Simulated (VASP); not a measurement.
# Li3Ag (Fm-3m) in VASP: notebook, part 2 of 2

VASP 6.6.1. The steps go on from the part before.

### 4 Relaxation of cell and atoms, LDA

This run uses another cell than the first one, of 16.41 Å³/atom, 1.110 times its volume.

The input, INCAR:

```
SYSTEM = Li3Ag
ALGO = Normal
EDIFF = 1E-7
EDIFFG = -0.05
ENCUT = 600
GGA = CA
IBRION = 2
ISIF = 3
ISMEAR = -1
LASPH = .TRUE.
LCHARG = .FALSE.
LREAL = .FALSE.
LWAVE = .FALSE.
NELM = 80
NSW = 80
PREC = Accurate
SIGMA = 0.1
```

The input, KPOINTS:

```
k-points
0
G
  6 6 6
  0 0 0
```

The input, POSCAR:

```
Li3Ag
1.0
    0.0000000000      3.2019500000      3.2019500000
    3.2019500000      0.0000000000      3.2019500000
    3.2019500000      3.2019500000      0.0000000000
Li Ag
3 1
Direct
    0.2500000000      0.2500000000      0.2500000000
    0.7500000000      0.7500000000      0.7500000000
    0.5000000000      0.5000000000      0.5000000000
    0.0000000000      0.0000000000      0.0000000000
```

Potentials or basis: VASP PAW LDA potentials, release 64 (Li_sv, Ag).

Command:

```
$ cat potpaw_LDA.64/Li_sv/POTCAR potpaw_LDA.64/Ag/POTCAR > POTCAR
$ mpirun -np 1 vasp_std > vasp.out
```

Run time: 43 s. Hardware: 1 thread of AMD EPYC 7R13 (Zen 3), shared host; peak memory 0.16 GiB.

It converged, with:

| Quantity | Value |
| --- | --- |
| Free energy | -10.5354 eV |
| Relaxed volume | 15.18 Å³/atom |
| Relaxed cell | a = 4.412 Å, b = 4.412 Å, c = 4.412 Å, α = 60.00°, β = 60.00°, γ = 60.00° |
| Space group after relaxing (to 0.05 Å) | Fm-3m (No. 225) |
| Energy gained by relaxing | 9.8 meV/atom |
| Ionic steps | 3 |
| Pressure after relaxing | -0.2 GPa |
| Band gap on the k mesh | zero (band 10 reaches 7.58 eV, above the bottom of band 11 at 2.90 eV) |

The path:
| step | energy change (eV) | largest force (eV/Å) | pressure (GPa) | volume (Å³) |
| --- | --- | --- | --- | --- |
| 1 | 0.0000 | 0.0000 | -2.26 | 65.66 |
| 2 | -0.0252 | 0.0000 | -1.44 | 63.48 |
| 3 | -0.0393 | 0.0000 | -0.16 | 60.74 |

Final structure:
```cif
data_structure
_symmetry_space_group_name_H-M 'P 1'
_symmetry_Int_Tables_number 1
_cell_length_a 4.4122
_cell_length_b 4.4122
_cell_length_c 4.4122
_cell_angle_alpha 60.000
_cell_angle_beta 60.000
_cell_angle_gamma 60.000
_cell_volume 60.74
loop_
_atom_site_label
_atom_site_type_symbol
_atom_site_fract_x
_atom_site_fract_y
_atom_site_fract_z
_atom_site_occupancy
Li1 Li 0.25000 0.25000 0.25000 1
Li2 Li 0.75000 0.75000 0.75000 1
Li3 Li 0.50000 0.50000 0.50000 1
Ag1 Ag 0.00000 0.00000 0.00000 1
```

Levels at points of the mesh, in eV from the Fermi level:
```csv
k point,band 8,band 9,band 10,band 11,band 12,band 13
"(0.00, 0.00, 0.00)",-4.69,-4.69,4.05,4.05,4.05,5.20
"(0.50, 0.00, 0.00)",-4.62,-3.20,-2.06,3.06,3.06,3.97
"(0.50, 0.50, 0.00)",-4.58,-2.35,-1.32,0.04,0.04,3.93
```

Caveat: the cutoff is under 1.25 times the usual one of these potentials, so pressure, stress and relaxed cells hold a basis-set (Pulay) error.

### 5 Relaxation of cell and atoms, PBEsol+D3(BJ)

This run uses another cell than the first one, of 16.41 Å³/atom, 1.110 times its volume.

The input, INCAR:

```
SYSTEM = Li3Ag
ALGO     = Normal         ! electronic algorithm
EDIFF    = 1E-7           ! SCF threshold, eV
EDIFFG   = -0.05          ! ionic threshold
ENCUT    = 600            ! plane-wave cutoff, eV
GGA      = PS             ! functional
IBRION   = 2              ! ionic algorithm
ISIF     = 3              ! what is computed and relaxed
ISMEAR   = -1             ! smearing method
IVDW     = 12             ! dispersion correction
LASPH    = .True.         ! aspherical terms in the spheres
LCHARG   = .False.        ! write CHGCAR
LREAL    = .False.        ! projectors in reciprocal space
LWAVE    = .False.        ! write WAVECAR
NELM     = 60             ! most SCF steps
NSW      = 80             ! ionic steps
PREC     = Accurate       ! precision mode
SIGMA    = 0.1            ! smearing width, eV
```

The input, KPOINTS:

```
k-points
0
Gamma
  6 6 6
  0 0 0
```

POSCAR is that of step 4.

Potentials or basis: VASP PAW PBE potentials, release 64 (Li_sv, Ag).

Command:

```
$ cat potpaw_PBE.64/Li_sv/POTCAR potpaw_PBE.64/Ag/POTCAR > POTCAR
$ mpirun -np 1 vasp_std > vasp.out
```

OUTCAR:

```text
SYSTEM = Li3Ag
   EDIFF = 1E-7
   EDIFFG = -0.05
   ENCUT = 600
   GGA = PS
   IBRION = 2
   ISIF = 3
   ISMEAR = -1
   IVDW = 12
   LASPH = .True.
   LREAL = .False.
   NELM = 60
   NSW = 80
   PREC = Accurate
 IVDW          = 12

 ion  position               nearest neighbor table
   1  0.250  0.250  0.250-   4 2.77   4 2.77   4 2.77   4 2.77
   2  0.750  0.750  0.750-   4 2.77   4 2.77   4 2.77   4 2.77
   3  0.500  0.500  0.500-
   4  0.000  0.000  0.000-   2 2.77   2 2.77   2 2.77   1 2.77   2 2.77   1 2.77   1 2.77   1 2.77

  LATTYP: Found a face centered cubic cell.
 ALAT       =     6.4039000000

  Lattice vectors:

 A1 = (   0.0000000000,   3.2019500000,   3.2019500000)
 A2 = (   3.2019500000,   0.0000000000,   3.2019500000)
 A3 = (   3.2019500000,   3.2019500000,   0.0000000000)

Analysis of symmetry for initial positions (statically):
=====================================================================
 Subroutine PRICEL returns:
 Original cell was already a primitive cell.

 Routine SETGRP: Setting up the symmetry group for a
 face centered cubic supercell.

 Subroutine GETGRP returns: Found 48 space group operations
 (whereof 48 operations were pure point group operations)
 out of a pool of 48 trial point group operations.

The static configuration has the point symmetry O_h .

Analysis of symmetry for dynamics (positions and initial velocities):
=====================================================================
 Subroutine PRICEL returns:
 Original cell was already a primitive cell.

 Routine SETGRP: Setting up the symmetry group for a
 face centered cubic supercell.

 Subroutine GETGRP returns: Found 48 space group operations
 (whereof 48 operations were pure point group operations)
 out of a pool of 48 trial point group operations.

The dynamic configuration has the point symmetry O_h .

 Subroutine INISYM returns: Found 48 space group operations
 (whereof 48 operations are pure point group operations),
 and found     1 'primitive' translations

----------------------------------------------------------------------------------------

                                     Primitive cell

  volume of cell :      65.6559

  direct lattice vectors                    reciprocal lattice vectors
     0.000000000  3.201950000  3.201950000    -0.156154843  0.156154843  0.156154843
     3.201950000  0.000000000  3.201950000     0.156154843 -0.156154843  0.156154843
     3.201950000  3.201950000  0.000000000     0.156154843  0.156154843 -0.156154843

  length of vectors
     4.528241116  4.528241116  4.528241116     0.270468122  0.270468122  0.270468122

  position of ions in fractional coordinates (direct lattice)
     0.250000000  0.250000000  0.250000000
     0.750000000  0.750000000  0.750000000
     0.500000000  0.500000000  0.500000000
     0.000000000  0.000000000  0.000000000

  ion indices of the primitive-cell ions
   primitive index   ion index
                 1           1
                 2           2
                 3           3
                 4           4

----------------------------------------------------------------------------------------

 KPOINTS: k-points

Automatic generation of k-mesh.
 Grid dimensions read from file:
 generate k-points for:    6    6    6

 Generating k-lattice:

  Cartesian coordinates                     Fractional coordinates (reciprocal lattice)
    -0.026025807  0.026025807  0.026025807     0.166666667  0.000000000  0.000000000
     0.026025807 -0.026025807  0.026025807     0.000000000  0.166666667  0.000000000
     0.026025807  0.026025807 -0.026025807     0.000000000  0.000000000  0.166666667

  Length of vectors
     0.045078020  0.045078020  0.045078020

  Shift w.r.t. Gamma in fractional coordinates (k-lattice)
     0.000000000  0.000000000  0.000000000

 Subroutine IBZKPT returns following result:
 ===========================================

 Found     16 irreducible k-points:

 Following reciprocal coordinates:
            Coordinates               Weight
  0.000000  0.000000  0.000000      1.000000
  0.166667  0.000000  0.000000      8.000000
  0.333333  0.000000  0.000000      8.000000
  0.500000  0.000000  0.000000      4.000000
  0.166667  0.166667  0.000000      6.000000
  0.333333  0.166667  0.000000     24.000000
[... 8 lines left out ...]
 -0.333333  0.333333  0.166667     24.000000
 -0.333333  0.500000  0.166667     12.000000
   k-points           NKPTS =     16   k-points in BZ     NKDIM =     16   number of bands    NBANDS=     14
   number of dos      NEDOS =    301   number of ions     NIONS =      4
   total plane-waves  NPLWV =  46656
   dimension x,y,z NGX =    36 NGY =   36 NGZ =   36
   dimension x,y,z NGXF=    72 NGYF=   72 NGZF=   72
   ions per type =               3   1
   NGX,Y,Z   is equivalent  to a cutoff of  13.22, 13.22, 13.22 a.u.
   NGXF,Y,Z  is equivalent  to a cutoff of  26.43, 26.43, 26.43 a.u.
 SYSTEM =  Li3Ag
   PREC   = accura    normal or accurate (medium, high low for compatibility)
   ISTART =      0    job   : 0-new  1-cont  2-samecut
   ICHARG =      2    charge: 1-file 2-atom 10-const
   ISPIN  =      1    spin polarized calculation?
   LNONCOLLINEAR =      F non collinear calculations
   LSORBIT =      F    spin-orbit coupling
   LASPH  =      T    aspherical Exc in radial PAW
   ENCUT  =  600.0 eV  44.10 Ry    6.64 a.u.   9.04  9.04  9.04*2*pi/ulx,y,z
   NELM   =     60;   NELMIN=  2; NELMDL= -5     # of ELM steps
   EDIFF  = 0.1E-06   stopping-criterion for ELM
   LREAL  =      F    real-space projection
   EDIFFG = -.5E-01   stopping-criterion for IOM
   NSW    =     80    number of steps for IOM
   IBRION =      2    ionic relax: 0-MD 1-quasi-New 2-CG
   NFREE  =      1    steps in history (QN), initial steepest desc. (CG)
   ISIF   =      3    stress and relaxation
   ISYM   =      2    0-nonsym 1-usesym 2-fastsym
   POTIM  = 0.5000    time-step for ionic-motion
   TEBEG  =    0.0;   TEEND  =   0.0 temperature during run
   PSTRESS=    0.0 pullay stress
   NELECT =      20.0000    total number of electrons
   NUPDOWN=      -1.0000    fix difference up-down
   EMIN   =  10.00;   EMAX   =-10.00  energy-range for DOS
   EFERMI =   0.00;   METHOD = LEGACY
   ISMEAR =    -1;   SIGMA  =   0.10  broadening in eV -4-tet -1-fermi 0-gaus
   EFERMI_NEDOS =   21; number of points for ismear=-14 and -15
   IALGO  =     38    algorithm
   IMIX   =      4    mixing-type and parameters
     AMIX     =   0.40;   BMIX     =  1.00
     AMIX_MAG =   1.60;   BMIX_MAG =  1.00
  volume/ion in A,a.u.               =      16.41       110.77
  Fermi-wavevector in a.u.,A,eV,Ry     =   1.101523  2.081577 16.508672  1.213353
  Thomas-Fermi vector in A             =   2.237952
   LORBIT       =      0    0 simple, 1 ext, 2 COOP (PROOUT), +10 PAW based schemes
   GGA     = PS    functional components
   LHFCALC =     F    Hartree Fock is set to
   AEXX    =    0.0000 exact exchange contribution
   IVDW    =    12    specifies the selected vdW correction
   LEPSILON=     F    determine dielectric tensor
   LRPA    =     F    only Hartree local field effects (RPA)
 conjugate gradient relaxation of ions
 non-spin polarized calculation
  energy-cutoff  :      600.00
  volume of cell :       65.66
 maximum number of plane-waves:      2202
   NGX = 19   NGY = 19   NGZ = 19

--------------------------------------- Ionic step        1  -------------------------------------------

 number of electron      19.9999979 magnetization

 Free energy of the ion-electron system (eV)
  ---------------------------------------------------
  ext. energy  EPLUGINS =         0.00000000
  ---------------------------------------------------
  free energy    TOTEN  =        -9.73113121 eV

  energy without entropy =       -9.67300936  energy(sigma->0) =       -9.70207028

------------------------ aborting loop because EDIFF is reached ----------------------------------------

 Edisp (eV)   -1.02411

 E8    (eV) :    -0.6652

  FORCE on cell =-STRESS in cart. coord.  units (eV):
  Direction    XX          YY          ZZ          XY          YZ          ZX
  --------------------------------------------------------------------------------------
  -------------------------------------------------------------------------------------
  Total      -1.23333    -1.23333    -1.23333     0.00000    -0.00000     0.00000
  in kB     -30.09644   -30.09644   -30.09644     0.00000    -0.00000     0.00000
  external pressure =      -30.10 kB  Pullay stress =        0.00 kB
[... 65 lines left out ...]
  energy  without entropy=      -10.7427374390  energy(sigma->0) =      -10.77157689

--------------------------------------- Ionic step        3  -------------------------------------------

 number of electron      20.0000018 magnetization

 Free energy of the ion-electron system (eV)
  ---------------------------------------------------
  ext. energy  EPLUGINS =         0.00000000
  ---------------------------------------------------
  free energy    TOTEN  =        -9.68948653 eV

  energy without entropy =       -9.63241126  energy(sigma->0) =       -9.66094889

 E-fermi :   3.7031     XC(G=0):  -9.2553

 val. band max:        3.5386522492   @ k =  -0.3333   0.5000   0.1667
 cond. band min:       3.7135292146   @ k =   0.5000   0.3333   0.0000
 fundamental gap:      0.1748769654
 Fermi energy:         3.7030984341

 k-point     1 :       0.0000    0.0000    0.0000
  band No.  band energies     occupation
      1     -41.9020      2.00000
      2     -41.5039      2.00000
      3     -41.4890      2.00000
      4      -1.6351      2.00000
      5      -1.2933      2.00000
      6      -1.2933      2.00000
      7      -1.2933      2.00000
      8      -1.0141      2.00000
      9      -1.0141      2.00000
     10       7.8342      0.00000
     11       7.8342      0.00000
     12       7.8342      0.00000
     13       8.9953      0.00000
     14       8.9953      0.00000
[... 288 lines left out ...]
  FREE ENERGIE OF THE ION-ELECTRON SYSTEM (eV)
  ---------------------------------------------------
  free  energy   TOTEN  =       -10.8256548089 eV

  energy  without entropy=      -10.7685795324  energy(sigma->0) =      -10.79711717

 reached required accuracy - stopping structural energy minimisation
```

It took 49 s on 1 thread of AMD EPYC 7R13 (Zen 3), shared host; peak memory 0.2 GiB.

Results:

```yaml
Free_energy: -10.8257 eV
Relaxed_volume: 14.83 Å³/atom
Relaxed_cell: a = 4.378 Å, b = 4.378 Å, c = 4.378 Å, α = 60.00°, β = 60.00°, γ = 60.00°
Space_group_after_relaxing_to_0.05_Å: Fm-3m (No. 225)
Energy_gained_by_relaxing: 17.6 meV/atom
Ionic_steps: 3
Pressure_after_relaxing: -0.3 GPa
Band_gap_on_the_k_mesh: zero (band 10 reaches 7.83 eV, above the bottom of band 11 at 3.06 eV)
Dispersion_energy_per_atom: -0.284 eV
```

Step by step:
```
step  energy change (eV)  largest force (eV/Å)  pressure (GPa)  volume (Å³)
   1              0.0000                0.0000           -3.01        65.66
   2             -0.0452                0.0000           -1.96        62.77
   3             -0.0704                0.0000           -0.30        59.32
```

Final structure:
```cif
data_structure
_symmetry_space_group_name_H-M 'P 1'
_symmetry_Int_Tables_number 1
_cell_length_a 4.3777
_cell_length_b 4.3777
_cell_length_c 4.3777
_cell_angle_alpha 60.000
_cell_angle_beta 60.000
_cell_angle_gamma 60.000
_cell_volume 59.32
loop_
_atom_site_label
_atom_site_type_symbol
_atom_site_fract_x
_atom_site_fract_y
_atom_site_fract_z
_atom_site_occupancy
Li1 Li 0.25000 0.25000 0.25000 1
Li2 Li 0.75000 0.75000 0.75000 1
Li3 Li 0.50000 0.50000 0.50000 1
Ag1 Ag 0.00000 0.00000 0.00000 1
```

Caveat: the cutoff is under 1.25 times the usual one of these potentials, so pressure, stress and relaxed cells hold a basis-set (Pulay) error; the PAW data sets were made with another functional, which shifts forces and pressure a little; pairwise dispersion overbinds metals, which lowers pressure and volume.

### 6 The runs side by side

| task | level | potentials or basis | cell | cutoff (eV) | gap on the mesh (eV) | pressure (GPa) | relaxed volume (Å³/atom) |
| --- | --- | --- | --- | --- | --- | --- | --- |
| single point | PBEsol+D3(BJ) | VASP PAW PBE potentials, release 64 (Li_sv, Ag) | a = 4.373 Å, angles 60.0°, 4 atoms | 520 | none | - | - |
| relaxation of cell and atoms | BLYP+D3(BJ) | VASP PAW PBE potentials, release 64 (Li_sv, Ag) | relaxed from a = 4.528 Å, angles 60.0°, 4 atoms | 600 | none | 0.1 | 13.46 |
| relaxation of cell and atoms | LDA | VASP PAW LDA potentials, release 64 (Li_sv, Ag) | relaxed from a = 4.528 Å, angles 60.0°, 4 atoms | 600 | none | -0.2 | 15.18 |
| relaxation of cell and atoms | PBEsol+D3(BJ) | VASP PAW PBE potentials, release 64 (Li_sv, Ag) | relaxed from a = 4.528 Å, angles 60.0°, 4 atoms | 600 | none | -0.3 | 14.83 |

Alike in all rows: no spin polarisation; k mesh 6 × 6 × 6; smearing fermi-dirac 0.1 eV.

Caveats: the cutoff is under 1.25 times the usual one of these potentials, so pressure, stress and relaxed cells hold a basis-set (Pulay) error; the PAW data sets were made with another functional, which shifts forces and pressure a little (some runs); pairwise dispersion overbinds metals, which lowers pressure and volume (some runs); the volume moved by over 15 % at a fixed basis, so the end points are rough (some runs).

Total energies depend on the potentials used, so only differences within one code and one set of settings carry meaning.
